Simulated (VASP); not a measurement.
Input of a VASP 6.6.1 run:

The input INCAR:

```
SYSTEM = NaLiZnS2
PREC     = Accurate       ! precision mode
ENCUT    = 520            ! plane-wave cutoff, eV
EDIFF    = 1E-7           ! SCF threshold, eV
ISMEAR   = 0              ! smearing method
SIGMA    = 0.02           ! smearing width, eV
LREAL    = .FALSE.        ! projectors in reciprocal space
LASPH    = .TRUE.         ! aspherical terms in the spheres
NELM     = 80             ! most SCF steps
ALGO     = Normal         ! electronic algorithm
ISIF     = 2              ! what is computed and relaxed
LWAVE    = .FALSE.        ! write WAVECAR
LCHARG   = .TRUE.         ! write CHGCAR
GGA      = PS             ! functional
LELF     = .TRUE.         ! ELF
LVHAR    = .TRUE.       
NBANDS   = 25             ! bands
```

Contents of KPOINTS:

```
Automatic mesh
0
G
  9 9 4
  0 0 0
```

The input POSCAR:

```
NaLiZnS2
1.0
    3.9183699316      0.0000000000      0.0000000000
   -1.9591849658      3.3934079022      0.0000000000
    0.0000000000      0.0000000000      6.7372658243
Na Li Zn S
1 1 1 2
Direct
    0.0000000000      0.0000000000      0.0246759524
    0.3333333333      0.6666666667      0.3579220530
    0.6666666667      0.3333333333      0.6121370640
    0.3333333333      0.6666666667      0.7342671072
    0.6666666667      0.3333333333      0.2709978233
```

Potentials or basis: VASP PAW PBE potentials, release 64 (Na_pv, Li_sv, Zn, S).

Run with:

```sh
$ cat potpaw_PBE.64/Na_pv/POTCAR potpaw_PBE.64/Li_sv/POTCAR potpaw_PBE.64/Zn/POTCAR potpaw_PBE.64/S/POTCAR > POTCAR
$ mpirun -np 1 vasp_std > vasp.out
```

(1) Estimate the band gap on the k mesh.

(2) Estimate the largest force.

Answers

(1) 1.84 eV.

(2) 0.017 eV/Å.

Caveat: the PAW data sets were made with another functional, which shifts forces and pressure a little; an odd mesh through Γ misses points on the zone boundary, where band edges can lie.

The PBEsol single point behind this (5 atoms in its input) took 2 min on one MPI rank of Intel Xeon Platinum 8259CL (Skylake/Cascade Lake). The host was shared with other jobs, which can slow a run.
